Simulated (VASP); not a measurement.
# Mg₃Sb₂: restarted molecular dynamics, 2 variants

Mg₃Sb₂, P-3m1 (no. 164), 10 atoms in the cell. PBE, molecular dynamics; PAW potentials Sb, Mg (PBE set).

| Restart from | Temperature at the end (K) | The same without a restart (K) | Potential energy at the end (eV/atom) | The same without a restart (eV/atom) | Electronic steps in the first step after the restart | Time (s) |
|---|---|---|---|---|---|---|
| CONTCAR with velocities, WAVECAR read | 258.0 | 258.0 | -2.85150 | -2.85150 | 4 | 231 |
| CONTCAR with velocities, no WAVECAR | 258.0 | 258.0 | -2.85150 | -2.85150 | 16 | 335 |

Limits: 120 fs of 10 atoms are too short for converged averages; the cell is only 4.6 Å across, so each atom moves in step with near copies of itself.

## Input of the first row

INCAR.step1:
```
GGA = PE
PREC = Normal
ENCUT = 200
EDIFF = 1E-6
NELMIN = 4
NELM = 60
ALGO = Fast
LREAL = Auto
LASPH = True
ISMEAR = -1
SIGMA = 0.05
ISYM = 0
LWAVE = True
LCHARG = False
IBRION = 0
NSW = 30
POTIM = 2.0
TEBEG = 600
ISIF = 2
RANDOM_SEED = 301647 0 0
MDALGO = 1
ANDERSEN_PROB = 0.0
KPAR = 2
```

INCAR.step2, as INCAR.step1 but for:
```
- LWAVE = True
+ LWAVE = False
```

KPOINTS:
```
k-points
0
Gamma
  3 2 2
```

POSCAR.step1:
```
Mg3Sb2
1.0
    4.5820000000      0.0000000000      0.0000000000
    0.0000000000      7.9362568002      0.0000000000
    0.0000000000      0.0000000000      7.2440000000
Sb Mg
4 6
Direct
    0.5000000000      0.1666666667      0.7650000000
    0.0000000001      0.6666666667      0.7650000000
    0.0000000000      0.3333333334      0.2350000000
    0.5000000000      0.8333333334      0.2350000000
    0.0000000000      0.0000000000      0.0000000000
    0.5000000000      0.5000000000      0.0000000000
    0.5000000000      0.1666666667      0.3700000000
    0.0000000001      0.6666666667      0.3700000000
    0.0000000000      0.3333333334      0.6300000000
    0.5000000000      0.8333333334      0.6300000000
```

Commands (each step's output is kept before the next begins):
```
cat potpaw_PBE.64/Sb/POTCAR potpaw_PBE.64/Mg/POTCAR > POTCAR
cp INCAR.step1 INCAR
cp POSCAR.step1 POSCAR
mpirun -np 2 vasp_std > vasp.out
cp CONTCAR POSCAR
cp INCAR.step2 INCAR
mpirun -np 2 vasp_std > vasp.out
```

Changes of the last row against the first:
```
(step 1)
- LWAVE = True
+ LWAVE = False
```

VASP 6.6.1 took 231 s on 2 cores (AMD EPYC 7R43 (Zen 3)), a shared host.
